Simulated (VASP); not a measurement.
# TiPd2 (I4/mmm) in VASP: further runs, part 2 of 3

VASP 6.6.1.

**3. Electric field gradients, PBEsol**

Input file INCAR:

```
SYSTEM = TiPd2
PREC = Accurate
ENCUT = 520
EDIFF = 1E-8
ISMEAR = -1
SIGMA = 0.03
LREAL = .FALSE.
LASPH = .TRUE.
NELM = 100
ALGO = Normal
ISIF = 2
LWAVE = .FALSE.
LCHARG = .FALSE.
GGA = PS
LEFG = .TRUE.
NBANDS = 23
```

Input file KPOINTS:

```
Automatic mesh
0
G
  17 17 17
  0 0 0
```

Input file POSCAR:

```
TiPd2
1.0
   -1.6373980000      1.6373980000      4.3882330000
    1.6373980000     -1.6373980000      4.3882330000
    1.6373980000      1.6373980000     -4.3882330000
Ti Pd
1 2
Direct
    0.0000000000      0.0000000000      0.0000000000
    0.6568650000      0.6568650000      0.0000000000
    0.3431350000      0.3431350000      0.0000000000
```

Potentials or basis: VASP PAW PBE potentials, release 64 (Ti_sv, Pd).

On the command line:

```
cat potpaw_PBE.64/Ti_sv/POTCAR potpaw_PBE.64/Pd/POTCAR > POTCAR
mpirun -np 1 vasp_std > vasp.out
```

OUTCAR:

```text
SYSTEM = TiPd2
   PREC = Accurate
   ENCUT = 520
   EDIFF = 1E-8
   ISMEAR = -1
   LREAL = .FALSE.
   LASPH = .TRUE.
   NELM = 100
   ISIF = 2
   GGA = PS

 ion  position               nearest neighbor table
   1  0.000  0.000  0.000-   2 2.69   2 2.69   2 2.69   3 2.69   2 2.69   3 2.69   3 2.69   3 2.69
                             2 3.01   3 3.01
   2  0.657  0.657  0.000-   1 2.69   1 2.69   1 2.69   1 2.69   3 2.75   3 2.83   3 2.83   3 2.83
                             3 2.83   1 3.01
   3  0.343  0.343  0.000-   1 2.69   1 2.69   1 2.69   1 2.69   2 2.75   2 2.83   2 2.83   2 2.83
                             2 2.83   1 3.01

  LATTYP: Found a body centered tetragonal cell.
 ALAT       =     3.2747960000
 C/A-ratio  =     2.6800038842

  Lattice vectors:

 A1 = (  -1.6373980000,   1.6373980000,   4.3882330000)
 A2 = (   1.6373980000,  -1.6373980000,   4.3882330000)
 A3 = (   1.6373980000,   1.6373980000,  -4.3882330000)

Analysis of symmetry for initial positions (statically):
=====================================================================
 Subroutine PRICEL returns:
 Original cell was already a primitive cell.

 Routine SETGRP: Setting up the symmetry group for a
 body centered tetragonal supercell.

 Subroutine GETGRP returns: Found 16 space group operations
 (whereof 16 operations were pure point group operations)
 out of a pool of 16 trial point group operations.

The static configuration has the point symmetry D_4h.

Analysis of symmetry for dynamics (positions and initial velocities):
=====================================================================
 Subroutine PRICEL returns:
 Original cell was already a primitive cell.

 Routine SETGRP: Setting up the symmetry group for a
 body centered tetragonal supercell.

 Subroutine GETGRP returns: Found 16 space group operations
 (whereof 16 operations were pure point group operations)
 out of a pool of 16 trial point group operations.

The dynamic configuration has the point symmetry D_4h.

 Subroutine INISYM returns: Found 16 space group operations
 (whereof 16 operations are pure point group operations),
 and found     1 'primitive' translations

----------------------------------------------------------------------------------------

                                     Primitive cell

  volume of cell :      47.0607

  direct lattice vectors                    reciprocal lattice vectors
    -1.637398000  1.637398000  4.388233000     0.000000000  0.305362533  0.113941078
     1.637398000 -1.637398000  4.388233000     0.305362533  0.000000000  0.113941078
     1.637398000  1.637398000 -4.388233000     0.305362533  0.305362533  0.000000000

  length of vectors
     4.961726845  4.961726845  4.961726845     0.325927669  0.325927669  0.431847835

  position of ions in fractional coordinates (direct lattice)
     0.000000000  0.000000000  0.000000000
     0.656865000  0.656865000  0.000000000
     0.343135000  0.343135000  0.000000000

  ion indices of the primitive-cell ions
   primitive index   ion index
                 1           1
                 2           2
                 3           3

[... 80 lines left out ...]
   TEBEG  =    0.0;   TEEND  =   0.0 temperature during run
   PSTRESS=    0.0 pullay stress
   NELECT =      32.0000    total number of electrons
   NUPDOWN=      -1.0000    fix difference up-down
   EMIN   =  10.00;   EMAX   =-10.00  energy-range for DOS
   EFERMI =   0.00;   METHOD = LEGACY
   ISMEAR =    -1;   SIGMA  =   0.03  broadening in eV -4-tet -1-fermi 0-gaus
   EFERMI_NEDOS =   21; number of points for ismear=-14 and -15
   IALGO  =     38    algorithm
   IMIX   =      4    mixing-type and parameters
     AMIX     =   0.40;   BMIX     =  1.00
     AMIX_MAG =   1.60;   BMIX_MAG =  1.00
  volume/ion in A,a.u.               =      15.69       105.86
  Fermi-wavevector in a.u.,A,eV,Ry     =   1.439590  2.720430 28.196970  2.072419
  Thomas-Fermi vector in A             =   2.558428
   LORBIT       =      0    0 simple, 1 ext, 2 COOP (PROOUT), +10 PAW based schemes
   GGA     = PS    functional components
   LHFCALC =     F    Hartree Fock is set to
   AEXX    =    0.0000 exact exchange contribution
   IVDW    =     0    specifies the selected vdW correction
   LEPSILON=     F    determine dielectric tensor
   LRPA    =     F    only Hartree local field effects (RPA)
 non-spin polarized calculation
  energy-cutoff  :      520.00
  volume of cell :       47.06
 maximum number of plane-waves:      1285
 NGX is ok and might be reduce to    40
   NGX = 19   NGY = 19   NGZ = 19

 number of electron      32.0000000 magnetization

 Free energy of the ion-electron system (eV)
  ---------------------------------------------------
  ext. energy  EPLUGINS =         0.00000000
  ---------------------------------------------------
  free energy    TOTEN  =       -22.11481618 eV

  energy without entropy =      -22.10795063  energy(sigma->0) =      -22.11138341

 E-fermi :   9.2571     XC(G=0): -12.7109

 val. band max:        9.2555700026   @ k =  -0.2353   0.2941   0.0588
 cond. band min:       9.2610916137   @ k =  -0.2353   0.4118   0.0588
 fundamental gap:      0.0055216111
 Fermi energy:         9.2571199211

 k-point     1 :       0.0000    0.0000    0.0000
  band No.  band energies     occupation
      1     -47.8857      2.00000
      2     -24.2067      2.00000
      3     -24.1501      2.00000
      4     -24.1501      2.00000
      5       2.2197      2.00000
      6       5.0693      2.00000
[... 613 lines left out ...]
     22      14.9344      0.00000
     23      19.1921      0.00000

 [... further k-points ...]
[... 5 lines left out ...]
  --------------------------------------------------------------------------------------
  -------------------------------------------------------------------------------------
  Total       -2.4012141     -2.4012141     -2.6628541      0.0000000      0.0000000      0.0000000
  in kB      -81.7491570    -81.7491570    -90.6566706      0.0000000      0.0000000      0.0000000
  external PRESSURE =     -84.7183282 kB  Pullay stress =       0.0000000 kB

 VOLUME and BASIS-vectors are now :
 -----------------------------------------------------------------------------
  energy-cutoff  :      520.00
  volume of cell :       47.06
      direct lattice vectors                 reciprocal lattice vectors
    -1.637398000  1.637398000  4.388233000     0.000000000  0.305362533  0.113941078
     1.637398000 -1.637398000  4.388233000     0.305362533  0.000000000  0.113941078
     1.637398000  1.637398000 -4.388233000     0.305362533  0.305362533  0.000000000

 POSITION                                       TOTAL-FORCE (eV/Angst)
 -----------------------------------------------------------------------------------
      0.00000      0.00000      0.00000        -0.000000     -0.000000     -0.000000
      0.00000      0.00000      5.76495        -0.000000     -0.000000     -0.082911
      0.00000      0.00000      3.01151         0.000000      0.000000      0.082911
 -----------------------------------------------------------------------------------
    total drift:                               -0.000000     -0.000000      0.000000

  FREE ENERGIE OF THE ION-ELECTRON SYSTEM (eV)
  ---------------------------------------------------
  free  energy   TOTEN  =       -22.1148161807 eV

  energy  without entropy=      -22.1079506325  energy(sigma->0) =      -22.11138341

 Electric field gradients (V/A^2)
---------------------------------------------------------------------
 ion       V_xx      V_yy      V_zz      V_xy      V_xz      V_yz
---------------------------------------------------------------------
   1      -5.133    -5.133    10.267    -0.001    -0.001    -0.001
   2      44.774    44.774   -89.548    -0.000     0.000     0.000
   3      44.774    44.774   -89.548    -0.000     0.000     0.000
---------------------------------------------------------------------

 Electric field gradients after diagonalization (V/A^2)
 (convention: |V_zz| > |V_xx| > |V_yy|)
----------------------------------------------------------------------
 ion       V_xx      V_yy      V_zz     asymmetry (V_yy - V_xx)/ V_zz
----------------------------------------------------------------------
   1      -5.134    -5.133    10.267       0.000
   2      44.774    44.774   -89.548       0.000
   3      44.774    44.774   -89.548       0.000
----------------------------------------------------------------------

           NMR quadrupolar parameters

 Cq : quadrupolar parameter    Cq=e*Q*V_zz/h
 eta: asymmetry parameters     (V_yy - V_xx)/ V_zz
 Q  : nuclear electric quadrupole moment in mb (millibarn)
----------------------------------------------------------------------
 ion       Cq(MHz)       eta       Q (mb)
----------------------------------------------------------------------
   1       0.025       0.000       1.000
   2      -0.217       0.000       1.000
   3      -0.217       0.000       1.000
----------------------------------------------------------------------
```

stdout:

```text
POSCAR found type information on POSCAR TiPd
 POSCAR found :  2 types and       3 ions
 scaLAPACK will be used
 -----------------------------------------------------------------------------
|                                                                             |
|                                                                             |
|     You enforced a specific xc type in the INCAR file but a different       |
|     I HOPE YOU KNOW WHAT YOU ARE DOING!                                     |
|                                                                             |
 -----------------------------------------------------------------------------

 LDA part: xc-table for (Slater+PW92), standard interpolation
 POSCAR, INCAR and KPOINTS ok, starting setup
 FFT: planning ... GRIDC
 FFT: planning ... GRID_SOFT
 FFT: planning ... GRID
 WAVECAR not read
 entering main loop
ion   1

ion   2

ion   3
```

Wall time 7.6 min (1 thread of Intel Xeon 6975P-C (Granite Rapids), shared host); peak memory 0.55 GiB.

What came out:

| Item | Value |
| --- | --- |
| Free energy | -22.1148 eV |
| Pressure | -8.5 GPa |
| Largest force | 0.083 eV/Å |
| Band gap on the k mesh | zero (bands 16 and 17 overlap by 0.76 eV) |
| Largest electric field gradient by atom | Ti +10.3; Pd -89.5 V/Å² |

Forces on the atoms (eV/Å):
```
Ti   0.000  0.000  0.000
Pd   0.000  0.000 -0.083
Pd   0.000  0.000  0.083
```

Stress tensor (GPa, compression positive):
```
-8.17  0.00  0.00
 0.00 -8.17  0.00
 0.00  0.00 -9.07
```

Levels at points of the mesh, in eV from the Fermi level:
| k point | band 14 | band 15 | band 16 | band 17 | band 18 | band 19 |
| --- | --- | --- | --- | --- | --- | --- |
| (0.00, 0.00, 0.00) | -2.32 | -1.44 | -0.49 | 0.91 | 0.91 | 0.91 |

Electric field gradients, principal values (V/Å²):
| atom | least | middle | greatest (by size) |
| --- | --- | --- | --- |
| 1 Ti | -5.133 | -5.134 | 10.267 |
| 2 Pd | 44.774 | 44.774 | -89.548 |
| 3 Pd | 44.774 | 44.774 | -89.548 |

Caveat: the cell stands under tension; without QUAD_EFG the Cq values of the log hold for a quadrupole moment of 1 mb, not for the nuclei; the PAW data sets were made with another functional, which shifts forces and pressure a little.

(Part 2 of 3 ends here.)
